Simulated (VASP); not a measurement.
# Settings for MnO: surface energy

MnO, slab, 18 atoms in the cell. PBE; PAW potentials Mn_pv, O (PBE set). VASP 6.6.1.

Wanted: surface energy, atoms not relaxed within 0.02 J/m²; face levels within 0.04 eV.

Crystal: MnO, Fm-3m; Face: (2 1 1); Atomic planes: 9; Starting cell: bulk cell relaxed first with the same functional.

Face levels: vacuum level at each face, counted from the Fermi level.

The series start from vacuum (Å): 12; k spacing (1/Å): 0.25; Smearing SIGMA (eV): 0.1; Cutoff ENCUT (eV): 525; SCF threshold EDIFF (eV): 1e-6; PREC: Accurate; LREAL: .FALSE.; ALGO: Normal; atomic planes: 9. Each series keeps the choices made before it, and each single choice may use up half of a tolerance. Times cover all steps of a run.

## Vacuum (Å)

| Vacuum (Å) | Surface energy, atoms not relaxed (J/m²) | Face levels, largest deviation (eV) | Time (s) |
|---|---|---|---|
| 5 | 1.834 | 0.094 | 224 |
| 7 | 1.851 | 0.014 | 260 |
| 9 | 1.853 | 0.024 | 348 |
| 12 | 1.852 | 0.002 | 451 |
| 15 | 1.852 | 0.001 | 624 |
| 20 (reference) | 1.851 | 0.000 | 1039 |

Chosen: 12, the loosest value from which every tighter one stays within half of the tolerance.

## k spacing (1/Å)

| k spacing (1/Å) | Surface energy, atoms not relaxed (J/m²) | Face levels, largest deviation (eV) | Time (s) |
|---|---|---|---|
| 0.6 | 1.839 | 0.049 | 198 |
| 0.45 | 1.843 | 0.011 | 178 |
| 0.35 | 1.857 | 0.008 | 228 |
| 0.25 | 1.852 | 0.008 | 451 |
| 0.2 | 1.852 | 0.005 | 676 |
| 0.15 | 1.852 | 0.001 | 1063 |
| 0.12 (reference) | 1.852 | 0.000 | 1298 |

Chosen: 0.45.

A joint check of all choices isn't shown.

## The input

INCAR.step1:
```
SYSTEM = MnO
PREC = Accurate
ENCUT = 525
EDIFF = 1E-6
ISMEAR = 1
SIGMA = 0.1
LREAL = .False.
LASPH = .True.
ALGO = Normal
NELM = 120
LWAVE = .False.
LCHARG = .False.
GGA = PE
KPAR = 8
ISPIN = 2
MAGMOM = 4 0
LMAXMIX = 4
LORBIT = 11
```

INCAR.step2, as INCAR.step1 but for:
```
- KPAR = 8
- MAGMOM = 4 0
+ MAGMOM = 4 4 4 4 4 4 4 4 4 0 0 0 0 0 0 0 0 0
+ LVHAR = .True.
+ LVACPOTAV = .True.
+ LDIPOL = .True.
+ IDIPOL = 3
+ DIPOL = 0.5 0.5 0.5
```

KPOINTS.step1:
```
Automatic mesh
0
Gamma
  2 5 58
  0 0 0
```

KPOINTS.step2:
```
Automatic mesh
0
Gamma
  2 5 1
  0 0 0
```

POSCAR.step1:
```
MnO
1.0
    7.6940077237      0.0000000000      0.0000000000
    0.0000000000      3.1410655000      0.0000000000
   -2.5646692412      1.5705327500      0.9067475060
Mn O
1 1
Direct
    0.0000000000      0.0000000000      0.0000000000
    0.5000000000      0.0000000000      0.0000000000
```

POSCAR.step2:
```
MnO
1.0
    7.6940077237      0.0000000000      0.0000000000
    0.0000000000      3.1410655000      0.0000000000
    0.0000000000      0.0000000000     19.2539800480
Mn O
9 9
Direct
    0.8333333333      0.2500000000      0.3116238817
    0.5000000000      0.7500000000      0.3587179112
    0.1666666667      0.2500000000      0.4058119409
    0.8333333333      0.7500000000      0.4529059704
    0.5000000000      0.2500000000      0.5000000000
    0.1666666667      0.7500000000      0.5470940296
    0.8333333334      0.2500000000      0.5941880591
    0.5000000000      0.7500000000      0.6412820888
    0.1666666667      0.2500000000      0.6883761183
    0.3333333333      0.2500000000      0.3116238817
    0.0000000000      0.7500000000      0.3587179112
    0.6666666667      0.2500000000      0.4058119409
    0.3333333333      0.7500000000      0.4529059704
    0.0000000000      0.2500000000      0.5000000000
    0.6666666667      0.7500000000      0.5470940296
    0.3333333334      0.2500000000      0.5941880591
    0.0000000000      0.7500000000      0.6412820888
    0.6666666667      0.2500000000      0.6883761183
```

Commands (each step's output is kept before the next begins):
```
cat potpaw_PBE.64/Mn_pv/POTCAR potpaw_PBE.64/O/POTCAR > POTCAR
cp INCAR.step1 INCAR
cp KPOINTS.step1 KPOINTS
cp POSCAR.step1 POSCAR
mpirun -np 8 vasp_std > vasp.out
rm WAVECAR CHG
cp INCAR.step2 INCAR
cp KPOINTS.step2 KPOINTS
cp POSCAR.step2 POSCAR
mpirun -np 8 vasp_std > vasp.out
```

Limits: The atoms keep their starting positions, so the number serves for convergence, not as the relaxed result; the moments start parallel, and no other order was tried.

The chosen input took VASP 6.6.1 178 s on 8 cores (Intel Xeon 6975P-C (Granite Rapids)), a shared host.

## An input that fails: LDIPOL without a direction

It runs to its end, but against the unchanged starting input it is off by 0.590 J/m² in the surface energy, atoms not relaxed, 0.175 eV in the face levels.

Changes against the starting input:
```
(step 2)
- IDIPOL = 3
```
